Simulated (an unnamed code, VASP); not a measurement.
# Cross-check of EuS between VASP and the unnamed code, part 2 of 2

Aim: how closely do two programs agree when they are given the same cell, functional and k mesh?  The cell comes out of the VASP series on this material, whose earlier steps may have relaxed, scaled or displaced it; both programs get it as it stands.

VASP 6.6.1 and the unnamed code.

So far: The structure; the unnamed code: relaxation of cell and atoms, LDA.

### Step 3. VASP: relaxation of cell and atoms, LDA

Level of this step: LDA, spin-polarised from a ferromagnetic start (one magnetic atom a cell); plane waves and PAW (Eu, S) (VASP).

The same cell, functional (in two slightly different forms), mesh and smearing now go to VASP, with its own data sets and cutoff.

Lines of VASP's logs that name or quote its potential files are left out.

Input file INCAR:

```
SYSTEM = EuS
PREC = Accurate
ENCUT = 450
EDIFF = 1E-06
NELM = 150
ISMEAR = 0
SIGMA = 0.03
LREAL = .FALSE.
ALGO = Normal
GGA = CA
NBANDS = 23
ISPIN = 2
MAGMOM = 7 0
LASPH = .TRUE.
LMAXMIX = 6
AMIX = 0.2
BMIX = 1E-04
AMIX_MAG = 0.8
BMIX_MAG = 1E-04
LORBIT = 11
LWAVE = .FALSE.
LCHARG = .FALSE.
KPAR = 4
IBRION = 2
NSW = 50
ISIF = 3
EDIFFG = -0.006
```

Input file POSCAR:

```
EuS
1.0
    0.0000000000      2.8284891901      2.8284891901
    2.8284891901      0.0000000000      2.8284891901
    2.8284891901      2.8284891901      0.0000000000
Eu S
1 1
Direct
    0.0000000000      0.0000000000      0.0000000000
    0.5000000000      0.5000000000      0.5000000000
```

Input file KPOINTS:

```
Automatic mesh
0
Gamma
6 6 6
0 0 0
```

PAW data sets: Eu and S (PBE family, release 64).

Launch:

```console
$ mpirun -np 4 vasp_std
```

Numbers of over 12 decimals in the logs are rounded to 6 here.

The program printed:

```text
[banner, memory and clock lines left out]
running    4 mpi-ranks, on    1 nodes
 distrk:  each k-point on    1 cores,    4 groups
 distr:  one band on    1 cores,    1 groups

 POSCAR found type information on POSCAR EuS
 POSCAR found :  2 types and       2 ions
|                                                                             |
|               ----> ADVICE to this user running VASP <----                  |
|                                                                             |
|     You enforced a specific xc type in the INCAR file but a different       |
|     [... a line on the potential file left out ...]
|     I HOPE YOU KNOW WHAT YOU ARE DOING!                                     |
|                                                                             |

 LDA part: xc-table for (Slater(with rela. corr.)+CA(PZ))
 , standard interpolation
 POSCAR, INCAR and KPOINTS ok, starting setup
 FFT: planning ... GRIDC
 FFT: planning ... GRID_SOFT
 FFT: planning ... GRID
 WAVECAR not read
 entering main loop
       N       E                     dE             d eps       ncg     rms          rms(c)
DAV:   1     0.122271368673E+03    0.12227E+03   -0.80030E+03  2133   0.386E+03
DAV:   2    -0.180652302731E+01   -0.12408E+03   -0.11095E+03  2059   0.360E+02
DAV:   3    -0.167060946064E+02   -0.14900E+02   -0.14614E+02  2096   0.899E+01
DAV:   4    -0.186570079092E+02   -0.19509E+01   -0.19284E+01  2832   0.201E+01
DAV:   5    -0.187183209050E+02   -0.61313E-01   -0.61256E-01  2190   0.495E+00    0.336E+01
DAV:   6    -0.207627354247E+02   -0.20444E+01   -0.11667E+00  2071   0.174E+01    0.223E+01
DAV:   7    -0.207525914940E+02    0.10144E-01   -0.88625E-01  2115   0.145E+01    0.158E+01
DAV:   8    -0.207438259161E+02    0.87656E-02   -0.19428E-01  2332   0.696E+00    0.127E+01
DAV:   9    -0.207730806606E+02   -0.29255E-01   -0.33807E-01  2221   0.804E+00    0.309E+00
DAV:  10    -0.207395624810E+02    0.33518E-01   -0.23185E-01  1872   0.726E+00    0.919E-01
DAV:  11    -0.207347634165E+02    0.47991E-02   -0.12106E-02  2685   0.144E+00    0.561E-01
DAV:  12    -0.207342876234E+02    0.47579E-03   -0.34403E-03  2568   0.727E-01    0.376E-01
DAV:  13    -0.207342452200E+02    0.42403E-04   -0.69321E-04  2859   0.329E-01    0.168E-01
DAV:  14    -0.207342553823E+02   -0.10162E-04   -0.96812E-05  2768   0.630E-02    0.914E-02
DAV:  15    -0.207342587728E+02   -0.33905E-05   -0.43512E-05  2236   0.972E-02    0.728E-02
DAV:  16    -0.207342652276E+02   -0.64548E-05   -0.23338E-05  2092   0.734E-02    0.577E-02
DAV:  17    -0.207342548489E+02    0.10379E-04   -0.55798E-05  2024   0.112E-01    0.273E-02
DAV:  18    -0.207342542487E+02    0.60021E-06   -0.74554E-06  2110   0.370E-02
   1 F= -.20734254E+02 E0= -.20733739E+02  d E =-.207343E+02  mag=     6.9168
[...]
2 F= -.20734317E+02 E0= -.20733800E+02  d E =-.625964E-04  mag=     6.9175
[...]
3 F= -.20734344E+02 E0= -.20733827E+02  d E =-.893254E-04  mag=     6.9167
 curvature:  -0.33 expect dE=-0.611E-04 dE for cont linesearch -0.611E-04
 ZBRENT: interpolating
 opt :   0.3541  next Energy=   -20.734376 (dE=-0.122E-03)
 bond charge predicted
       N       E                     dE             d eps       ncg     rms          rms(c)
DAV:   1    -0.207355319786E+02   -0.11876E-02   -0.10159E-02  1932   0.124E+00    0.454E-01
DAV:   2    -0.207343183023E+02    0.12137E-02   -0.87117E-03  1817   0.152E+00    0.229E-01
DAV:   3    -0.207343514306E+02   -0.33128E-04   -0.12517E-04  2574   0.126E-01    0.121E-01
DAV:   4    -0.207343345342E+02    0.16896E-04   -0.58798E-05  2606   0.104E-01    0.476E-02
DAV:   5    -0.207343257693E+02    0.87649E-05   -0.31013E-05  2379   0.324E-02    0.405E-02
DAV:   6    -0.207343242544E+02    0.15149E-05   -0.40296E-06  2307   0.143E-02    0.385E-02
DAV:   7    -0.207343240452E+02    0.20921E-06   -0.64596E-07  1095   0.769E-03
   4 F= -.20734324E+02 E0= -.20733808E+02  d E =-.697965E-04  mag=     6.9167
 curvature:  -0.18 expect dE=-0.410E-07 dE for cont linesearch -0.410E-07
 trial: gam=-0.02775 g(F)=  0.285E-60 g(S)=  0.232E-06 ort = 0.811E-05 (trialstep = 0.871E+00)
 search vector abs. value=  0.289E-09
 reached required accuracy - stopping structural energy minimisation
```

OUTCAR, selected parts (step 3):

```text
ion  position               nearest neighbor table
   1  0.000  0.000  0.000-   2 2.83   2 2.83   2 2.83   2 2.83   2 2.83   2 2.83
   2  0.500  0.500  0.500-   1 2.83   1 2.83   1 2.83   1 2.83   1 2.83   1 2.83

  LATTYP: Found a face centered cubic cell.
 ALAT       =     5.6569783802

 Subroutine GETGRP returns: Found 48 space group operations
 (whereof 48 operations were pure point group operations)

The static configuration has the point symmetry O_h .

 Found     16 irreducible k-points:

   k-points           NKPTS =     16   k-points in BZ     NKDIM =     16   number of bands    NBANDS=     23

   dimension x,y,z NGX =    28 NGY =   28 NGZ =   28
   dimension x,y,z NGXF=    56 NGYF=   56 NGZF=   56

   ENCUT  =  450.0 eV  33.07 Ry    5.75 a.u.   6.92  6.92  6.92*2*pi/ulx,y,z

   NELECT =      23.0000    total number of electrons

 k-points in reciprocal lattice and weights: Automatic mesh
   0.00000000  0.00000000  0.00000000       0.005
   0.16666667  0.00000000  0.00000000       0.037
   0.33333333  0.00000000  0.00000000       0.037
   0.50000000  0.00000000  0.00000000       0.019
   0.16666667  0.16666667  0.00000000       0.028
   0.33333333  0.16666667  0.00000000       0.111
   0.50000000  0.16666667  0.00000000       0.111
  -0.33333333  0.16666667  0.00000000       0.111
  -0.16666667  0.16666667  0.00000000       0.056
[...]
-0.33333333  0.33333333  0.16666667       0.111
  -0.33333333  0.50000000  0.16666667       0.056

 average (electrostatic) potential at core
       1 -37.6670       2 -86.8478

 E-fermi :   4.9631

 spin component 1
 k-point     1 :       0.0000    0.0000    0.0000
  band No.  band energies     occupation
    ...
      8       2.1364      1.00000
      9       4.4857      1.00000
     10       4.7087      1.00000
     11       4.7087      1.00000
     12       4.7087      1.00000
     13       5.1862      0.00000
     14       5.1862      0.00000
     15       5.1862      0.00000
     16       5.8411      0.00000
     17       5.8411      0.00000
    ...

 k-point     2 :       0.1667    0.0000    0.0000
  band No.  band energies     occupation
    ...
     11       4.6320      1.00000
     12       4.7102      1.00000
     13       4.8080      1.00000
     14       4.8512      1.00000
     15       4.8512      1.00000
     16       6.2626      0.00000
     17       6.4613      0.00000
     18       6.4613      0.00000
     19       8.0616      0.00000
     20       8.1370      0.00000
    ...

 k-point     3 :       0.3333    0.0000    0.0000
  band No.  band energies     occupation
    ...
     11       4.5490      1.00000
     12       4.6735      1.00000
     13       4.6735      1.00000
     14       4.7001      1.00000
     15       4.7133      1.00000
     16       7.0563      0.00000
     17       7.8591      0.00000
     18       7.8591      0.00000
     19       9.6969      0.00000
     20      10.5523      0.00000
    ...

 k-point     4 :       0.5000    0.0000    0.0000
  band No.  band energies     occupation
    ...
     11       4.5222      1.00000
     12       4.6359      1.00000
     13       4.6359      1.00000
     14       4.6943      1.00000
     15       4.7148      1.00000
     16       8.4347      0.00000
     17       8.6799      0.00000
     18       9.0213      0.00000
     19       9.0213      0.00000
     20      12.3257      0.00000
    ...

 k-point     5 :       0.1667    0.1667    0.0000
  band No.  band energies     occupation
    ...
      9       4.4041      1.00000
     10       4.6320      1.00000
     11       4.6320      1.00000
     12       4.6649      1.00000
     13       4.7499      1.00000
     14       4.9752      0.28309
     15       4.9752      0.28309
     16       5.2581      0.00000
     17       7.1721      0.00000
     18       7.2373      0.00000
    ...

 k-point     6 :       0.3333    0.1667    0.0000
  band No.  band energies     occupation
    ...
     11       4.5824      1.00000
     12       4.6488      1.00000
     13       4.6577      1.00000
     14       4.7328      1.00000
     15       4.8130      1.00000
     16       5.6525      0.00000
     17       8.2137      0.00000
     18       8.2263      0.00000
     19       8.8796      0.00000
     20       8.8895      0.00000
    ...

  Total       -0.0017894     -0.0017894     -0.0017894     -0.0000000      0.0000000     -0.0000000
  in kB       -0.0634501     -0.0634501     -0.0634501     -0.0000000      0.0000000     -0.0000000
  external PRESSURE =      -0.0634501 kB  Pullay stress =       0.0000000 kB

  energy-cutoff  :      450.00
  volume of cell :       45.19
      direct lattice vectors                 reciprocal lattice vectors
     0.000000000  2.826975917  2.826975917    -0.176867442  0.176867442  0.176867442
     2.826975917  0.000000000  2.826975917     0.176867442 -0.176867442  0.176867442
     2.826975917  2.826975917 -0.000000000     0.176867442  0.176867442 -0.176867442

 POSITION                                       TOTAL-FORCE (eV/Angst)
 -----------------------------------------------------------------------------------
      0.00000      0.00000      0.00000        -0.000000      0.000000     -0.000000
      2.82698      2.82698      2.82698         0.000000     -0.000000      0.000000
 -----------------------------------------------------------------------------------
    total drift:                               -0.000000      0.000000      0.000000

  FREE ENERGIE OF THE ION-ELECTRON SYSTEM (eV)
  ---------------------------------------------------
  free  energy   TOTEN  =       -20.7343240452 eV

  energy  without entropy=      -20.7332923039  energy(sigma->0) =      -20.73380817

 reached required accuracy - stopping structural energy minimisation

 total charge
# of ion       s       p       d       f       tot
--------------------------------------------------
    1        2.028   5.707   0.439   6.574  14.748
    2        1.311   2.437   0.000   0.000   3.747
--------------------------------------------------
tot          3.339   8.143   0.439   6.574  18.495

 magnetization (x)
# of ion       s       p       d       f       tot
--------------------------------------------------
    1       -0.009  -0.084   0.111   6.523   6.541
    2       -0.007  -0.055   0.000   0.000  -0.062
--------------------------------------------------
tot         -0.016  -0.139   0.111   6.523   6.479

[... 6 further parts left out ...]
```

Without U or exact exchange the f electrons of Eu come out too delocalised, which can shrink the cell and pin f bands at the Fermi level. The PAW data sets were made with PBE, a small mismatch for LDA.

### Step 4. Comparison

Known differences besides the PAW data sets themselves: the two LDA forms differ slightly; both relaxations stop at a tolerance, which leaves soft axes loose, and VASP keeps its plane-wave basis; the cutoff is 420 eV in the unnamed code and 450 eV in VASP; the unnamed code makes its cores anew for this functional, VASP keeps those of its PBE data sets; the unnamed code adds a Pulay correction to the stress that steers its cell, VASP none; site moments are counted in spheres of each program's own size. Total energies have different zeros and are not compared.

Both answers:

```
                                         quantity  unnamed  VASP  difference
                                      volume (Å³)   45.30  45.19     +0.25 %
edge a after relaxation, in the typed setting (Å)   4.001  3.998     +0.08 %
                                total moment (μB)    6.92   6.92        0.00
                               moment on Eu1 (μB)    6.63   6.54       +0.09
                                moment on S2 (μB)   -0.04  -0.06       +0.02
```

The walks stopped with 0.00 GPa left in the unnamed code and -0.01 GPa in VASP; each walk ends within a tolerance, so the volume difference is uncertain by about these residues over the bulk modulus, most in soft cells.

### Step 5. What came out

```
difference in volume (relaxation of cell and atoms, LDA) : 0.25 %
```

The difference in volume is 0.25 % (relaxation of cell and atoms, LDA), within the 1.2 % picked in this series as the mark of a large difference, as far as the stopping tolerances let one tell. How closely two codes agree says nothing of how well the functional describes the real material.

[Lines on the potential files, build, host, timing and source positions are cut from VASP's logs without a mark.]

[Logs are printed without paths, hosts, clocks, repeated set-up lines and the standing remarks that a program may print on its own settings, such as how far it seeks lower states.]

[Hosts, paths, dates, database ids (printed as entryN), source tags and the programs' standing remarks are cut or masked in the printed files.]
